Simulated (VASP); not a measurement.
# H4BrN (P4/nmm) in VASP: single point with r2SCAN

Aim: the single point of H4BrN with r2SCAN.

Everything below comes from runs of VASP 6.6.1. Logs are shortened: lines on timing, memory, paths and dates and some standing lists are left out, and cuts for length are marked.

### Step 1. The cell of the first run

The structure is tetragonal, space group P4/nmm (No. 129). The conventional cell has a = 5.845 Å, b = 5.845 Å, c = 4.180 Å, α = 90.00°, β = 90.00°, γ = 90.00°. Within 1.4 Å of H (site symmetry m) lie 1 N at 1.03 Å. Br (site symmetry 4mm) has 4 H at 2.42 Å within 3.2 Å. Within 1.4 Å of N (site symmetry -4m2) lie 4 H at 1.03 Å.

### Step 2. Single point, r2SCAN

POSCAR

```
H4BrN
1.0
    5.8453903700      0.0000000000      0.0000000000
    0.0000000000      5.8453903700      0.0000000000
    0.0000000000      0.0000000000      4.1803974600
H Br N
8 2 2
Direct
    0.0000000000      0.1447881897      0.1417348993
    0.3552118103      0.5000000000      0.1417348993
    0.0000000000      0.8552118103      0.1417348993
    0.6447881897      0.5000000000      0.1417348993
    0.5000000000      0.3552118103      0.8582651007
    0.8552118103      0.0000000000      0.8582651007
    0.5000000000      0.6447881897      0.8582651007
    0.1447881897      0.0000000000      0.8582651007
    0.0000000000      0.5000000000      0.4380945631
    0.5000000000      0.0000000000      0.5619054369
    0.0000000000      0.0000000000      0.0000000000
    0.5000000000      0.5000000000      0.0000000000
```

INCAR.step1

```
  PREC = Accurate
  ENCUT = 520
  ISMEAR = -1
  SIGMA = 0.02
  LREAL = False
  LASPH = True
  NELM = 80
  NBANDS = 28
  GGA = PE
  ALGO = Normal
  EDIFF = 1E-4
  LWAVE = True
  LCHARG = False
```

INCAR.step2

```
  PREC = Accurate
  ENCUT = 520
  EDIFF = 1E-6
  ISMEAR = -1
  SIGMA = 0.02
  LREAL = False
  LASPH = True
  NELM = 80
  ALGO = Normal
  ISIF = 2
  LWAVE = False
  LCHARG = False
  METAGGA = R2SCAN
  LMIXTAU = True
  NBANDS = 28
  ISTART = 1
```

KPOINTS

```
regular mesh
0
Gamma
  6 6 8
```

Potentials or basis: VASP PAW PBE potentials, release 64 (H, Br, N).

Run with:

```bash
$ cat potpaw_PBE.64/H/POTCAR potpaw_PBE.64/Br/POTCAR potpaw_PBE.64/N/POTCAR > POTCAR
$ cp INCAR.step1 INCAR
$ mpirun -np 1 vasp_std > vasp.out
$ cp INCAR.step2 INCAR
$ mpirun -np 1 vasp_std > vasp.out
```

OUTCAR:

```text
PREC = Accurate
   ENCUT = 520
   EDIFF = 1E-6
   ISMEAR = -1
   LREAL = False
   LASPH = True
   NELM = 80
   ISIF = 2
   METAGGA = R2SCAN
   ISTART = 1

 ion  position               nearest neighbor table
   1  0.000  0.145  0.142-  11 1.03
   2  0.355  0.500  0.142-  12 1.03
   3  0.000  0.855  0.142-  11 1.03
   4  0.645  0.500  0.142-  12 1.03
   5  0.500  0.355  0.858-  12 1.03
   6  0.855  0.000  0.858-  11 1.03
   7  0.500  0.645  0.858-  12 1.03
   8  0.145  0.000  0.858-  11 1.03
   9  0.000  0.500  0.438-
  10  0.500  0.000  0.562-
  11  0.000  0.000  0.000-   1 1.03   3 1.03   6 1.03   8 1.03
  12  0.500  0.500  0.000-   2 1.03   4 1.03   5 1.03   7 1.03

  LATTYP: Found a simple tetragonal cell.
 ALAT       =     5.8453903700
 C/A-ratio  =     0.7151613828

  Lattice vectors:

 A1 = (   5.8453903700,   0.0000000000,   0.0000000000)
 A2 = (   0.0000000000,   5.8453903700,   0.0000000000)
 A3 = (   0.0000000000,   0.0000000000,   4.1803974600)

Analysis of symmetry for initial positions (statically):
=====================================================================
 Subroutine PRICEL returns:
 Original cell was already a primitive cell.

 Routine SETGRP: Setting up the symmetry group for a
 simple tetragonal supercell.

 Subroutine GETGRP returns: Found 16 space group operations
 (whereof  8 operations were pure point group operations)
 out of a pool of 16 trial point group operations.

The static configuration has the point symmetry D_2d.
 The point group associated with its full space group is D_4h.

Analysis of symmetry for dynamics (positions and initial velocities):
=====================================================================
 Subroutine PRICEL returns:
 Original cell was already a primitive cell.

 Routine SETGRP: Setting up the symmetry group for a
 simple tetragonal supercell.

 Subroutine GETGRP returns: Found 16 space group operations
 (whereof  8 operations were pure point group operations)
 out of a pool of 16 trial point group operations.

The dynamic configuration has the point symmetry D_2d.
 The point group associated with its full space group is D_4h.

 Subroutine INISYM returns: Found 16 space group operations
[... 123 lines left out ...]
   ISIF   =      2    stress and relaxation
   ISYM   =      2    0-nonsym 1-usesym 2-fastsym
   POTIM  = 0.5000    time-step for ionic-motion
   TEBEG  =    0.0;   TEEND  =   0.0 temperature during run
   PSTRESS=    0.0 pullay stress
   NELECT =      32.0000    total number of electrons
   NUPDOWN=      -1.0000    fix difference up-down
   EMIN   =  10.00;   EMAX   =-10.00  energy-range for DOS
   EFERMI =   0.00;   METHOD = LEGACY
   ISMEAR =    -1;   SIGMA  =   0.02  broadening in eV -4-tet -1-fermi 0-gaus
   EFERMI_NEDOS =   21; number of points for ismear=-14 and -15
   IALGO  =     38    algorithm
   IMIX   =      4    mixing-type and parameters
     AMIX     =   0.40;   BMIX     =  1.00
     AMIX_MAG =   1.60;   BMIX_MAG =  1.00
  volume/ion in A,a.u.               =      11.90        80.33
  Fermi-wavevector in a.u.,A,eV,Ry     =   0.994283  1.878922 13.450698  0.988598
  Thomas-Fermi vector in A             =   2.126223
   LORBIT       =      0    0 simple, 1 ext, 2 COOP (PROOUT), +10 PAW based schemes
   METAGGA = R2SCAN    functional components
   LHFCALC =     F    Hartree Fock is set to
   AEXX    =    0.0000 exact exchange contribution
   IVDW    =     0    specifies the selected vdW correction
   LEPSILON=     F    determine dielectric tensor
   LRPA    =     F    only Hartree local field effects (RPA)
 non-spin polarized calculation
  energy-cutoff  :      520.00
  volume of cell :      142.84
 maximum number of plane-waves:      3896
 NGX is ok and might be reduce to    48
   NGX = 21   NGY = 21   NGZ = 15

 number of electron      31.9999996 magnetization

 Free energy of the ion-electron system (eV)
  ---------------------------------------------------
  ext. energy  EPLUGINS =         0.00000000
  ---------------------------------------------------
  free energy    TOTEN  =       -79.40872039 eV

  energy without entropy =      -79.40872039  energy(sigma->0) =      -79.40872039

 E-fermi :  -0.9547     XC(G=0):  -8.1390

 val. band max:       -1.4396657849   @ k =   0.0000   0.0000   0.0000
 cond. band min:       3.3156366653   @ k =   0.0000   0.0000   0.0000
 fundamental gap:      4.7553024502
 Fermi energy:        -0.9547442276

 k-point     1 :       0.0000    0.0000    0.0000
  band No.  band energies     occupation
      1     -20.6181      2.00000
      2     -20.5263      2.00000
      3     -14.3518      2.00000
      4     -14.2486      2.00000
      5      -9.4415      2.00000
      6      -9.4415      2.00000
[... 733 lines left out ...]
     27       8.5720      0.00000
     28       8.5720      0.00000

 [... further k-points ...]

------------------------ aborting loop because EDIFF is reached ----------------------------------------

  FORCE on cell =-STRESS in cart. coord.  units (eV):
  Direction    XX          YY          ZZ          XY          YZ          ZX
  --------------------------------------------------------------------------------------
  -------------------------------------------------------------------------------------
  Total       -0.7453166     -0.7453166     -0.5133728      0.0000000      0.0000000      0.0000000
  in kB       -8.3600098     -8.3600098     -5.7583605      0.0000000      0.0000000      0.0000000
  external PRESSURE =      -7.4927934 kB  Pullay stress =       0.0000000 kB

 VOLUME and BASIS-vectors are now :
 -----------------------------------------------------------------------------
  energy-cutoff  :      520.00
  volume of cell :      142.84
      direct lattice vectors                 reciprocal lattice vectors
     5.845390370  0.000000000  0.000000000     0.171074973  0.000000000  0.000000000
     0.000000000  5.845390370  0.000000000     0.000000000  0.171074973  0.000000000
     0.000000000  0.000000000  4.180397460     0.000000000  0.000000000  0.239211704

 POSITION                                       TOTAL-FORCE (eV/Angst)
 -----------------------------------------------------------------------------------
      0.00000      0.84634      0.59251         0.000000      0.041563      0.032693
      2.07635      2.92270      0.59251        -0.041563      0.000000      0.032693
      0.00000      4.99905      0.59251        -0.000000     -0.041563      0.032693
      3.76904      2.92270      0.59251         0.041563      0.000000      0.032693
      2.92270      2.07635      3.58789         0.000000     -0.041563     -0.032693
      4.99905      0.00000      3.58789        -0.041563      0.000000     -0.032693
      2.92270      3.76904      3.58789         0.000000      0.041563     -0.032693
      0.84634      0.00000      3.58789         0.041563      0.000000     -0.032693
      0.00000      2.92270      1.83141         0.000000      0.000000     -0.006696
      2.92270      0.00000      2.34899        -0.000000      0.000000      0.006696
      0.00000      0.00000      0.00000        -0.000000      0.000000     -0.000000
      2.92270      2.92270      0.00000         0.000000      0.000000     -0.000000
 -----------------------------------------------------------------------------------
    total drift:                                0.000000      0.000000      0.000000

  FREE ENERGIE OF THE ION-ELECTRON SYSTEM (eV)
  ---------------------------------------------------
  free  energy   TOTEN  =       -79.4087203916 eV

  energy  without entropy=      -79.4087203915  energy(sigma->0) =      -79.40872039
```

OUTCAR.step1:

```text
PREC = Accurate
   ENCUT = 520
   ISMEAR = -1
   LREAL = False
   LASPH = True
   NELM = 80
[... 1006 lines left out ...]
      2.92270      0.00000      2.34899         0.000000      0.000000      0.098345
      0.00000      0.00000      0.00000         0.000000      0.000000      0.000000
      2.92270      2.92270      0.00000         0.000000      0.000000      0.000000
 -----------------------------------------------------------------------------------
    total drift:                                0.000000      0.000000      0.000000

  FREE ENERGIE OF THE ION-ELECTRON SYSTEM (eV)
  ---------------------------------------------------
  free  energy   TOTEN  =       -53.6133768437 eV

  energy  without entropy=      -53.6133768436  energy(sigma->0) =      -53.61337684
```

Wall time 9.6 min (1 thread of Intel Xeon Platinum 8259CL at 2.50GHz (Skylake/Cascade Lake), shared host); peak memory 0.4 GiB.

What came out:

* Free energy: -79.4087 eV
* Pressure: -0.7 GPa
* Largest force: 0.053 eV/Å
* Band gap on the k mesh: 4.76 eV

Forces in eV/Å, atoms in the order of the input:
```
H    0.000  0.042  0.033
H   -0.042  0.000  0.033
H    0.000 -0.042  0.033
H    0.042  0.000  0.033
H    0.000 -0.042 -0.033
H   -0.042  0.000 -0.033
H    0.000  0.042 -0.033
H    0.042  0.000 -0.033
Br   0.000  0.000 -0.007
Br   0.000  0.000  0.007
N    0.000  0.000  0.000
N    0.000  0.000  0.000
```

Stress tensor (GPa, compression positive):
```
-0.84  0.00  0.00
 0.00 -0.84  0.00
 0.00  0.00 -0.58
```

Caveat: the PAW data sets were made with another functional, which shifts forces and pressure a little.
